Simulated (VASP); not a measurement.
# LiCl: electronic free energy of the static lattice less the lowest against volume, fitted and tested on a withheld row

System: LiCl, 1 Li and 1 Cl in the cell, space group Fm-3m. From the study “A VASP study of LiCl (LDA): structure first, properties next”.

Method: LDA; plane waves and PAW (Li_sv, Cl) (VASP 6.6.1). Settings shared by all rows: PAW datasets (Li_sv, Cl), PAW release LDA 64, 8×8×8 k-mesh, ENCUT 650 eV, ISMEAR 0, SIGMA 0.05 eV. Semilocal functionals usually underestimate gaps. No search among competing phases was made, and a listed structure need not be the one stable at ambient conditions. All values are for a static lattice at zero temperature.

Each row is one run; the cell is scaled evenly and the fractional positions agree within 0.0002.

The table, with one value held back:

```
volume (Å³/atom)  electronic free energy of the static lattice less the lowest (meV/atom)
          14.337                                                                    8.671
          14.642                                                                    3.874
          14.947                                                                    1.060
          15.252                                                                    0.000
          15.557                                                                    0.517
          15.862                                                                        ?
          16.167                                                                    5.671
```

Q: Fit the rows given and predict the electronic free energy of the static lattice less the lowest at volume = 15.862 Å³/atom.

**Law.** Energy against volume follows the Birch–Murnaghan form, which is a polynomial in the Eulerian strain: third order, a cubic in t = (V/15.252)^(−2/3) − 1. In symbols, E = c0 + c1 t + c2 t² + c3 t³, with electronic free energy of the static lattice less the lowest in meV/atom.

**Fit.** Least squares on 6 rows gives c0 = -0.0021497, c1 = 17.9642, c2 = 4420.09 and c3 = 1049.68.

```
volume (Å³/atom)          t  computed      fit  computed − fit
          14.337   0.042107     8.671   8.6695          0.0015
          14.642   0.027585     3.874   3.8787         -0.0047
          14.947   0.013558     1.060   1.0565          0.0035
          15.252          0     0.000  -0.0021          0.0021
          15.557  -0.013113     0.517   0.5200         -0.0030
          16.167  -0.038096     5.671   5.6705          0.0005
```

The slope vanishes at t = -0.002034, so the minimum lies at V = 15.252 × (1 + t)^(−3/2) = 15.3 Å³/atom. There B = V d²E/dV² = (4/9)(1 + t)² (d²E/dt²) / V = 40.9 GPa.

**Prediction.** At volume = 15.862 Å³/atom, t = -0.025805, so the law predicts 2.4596 meV/atom. The computed value is 2.448 meV/atom, 0.0116 below the prediction. The row lies between fitted rows, so this is an interpolation. The miss is 4 times the rms residual of the fit, 0.0029.

Measured cost of this study's runs, whether or not they are used above (VASP, SCF, LDA, LiCl, 2 atoms, k-mesh 8×8×8, cutoff 650 eV): 4 runs, 3.6 to 3.8 s each, on 2 MPI ranks of AMD EPYC 9R45 (Zen 5), shared host.

[Lines on the potential files, build, host, timing and source positions are cut from VASP's logs without a mark.]

[Logs are printed without paths, hosts, clocks, repeated set-up lines and the standing remarks that a program may print on its own settings, such as how far it seeks lower states.]

[Hosts, paths, dates, database ids (printed as entryN), source tags and the programs' standing remarks are cut or masked in the printed files.]

[A measured line is paired with the nearest computed mode of its activity, which favours agreement.]

[In band tables of VASP the shares of atoms and orbitals are scaled to a sum of 1 inside the atoms' spheres.]
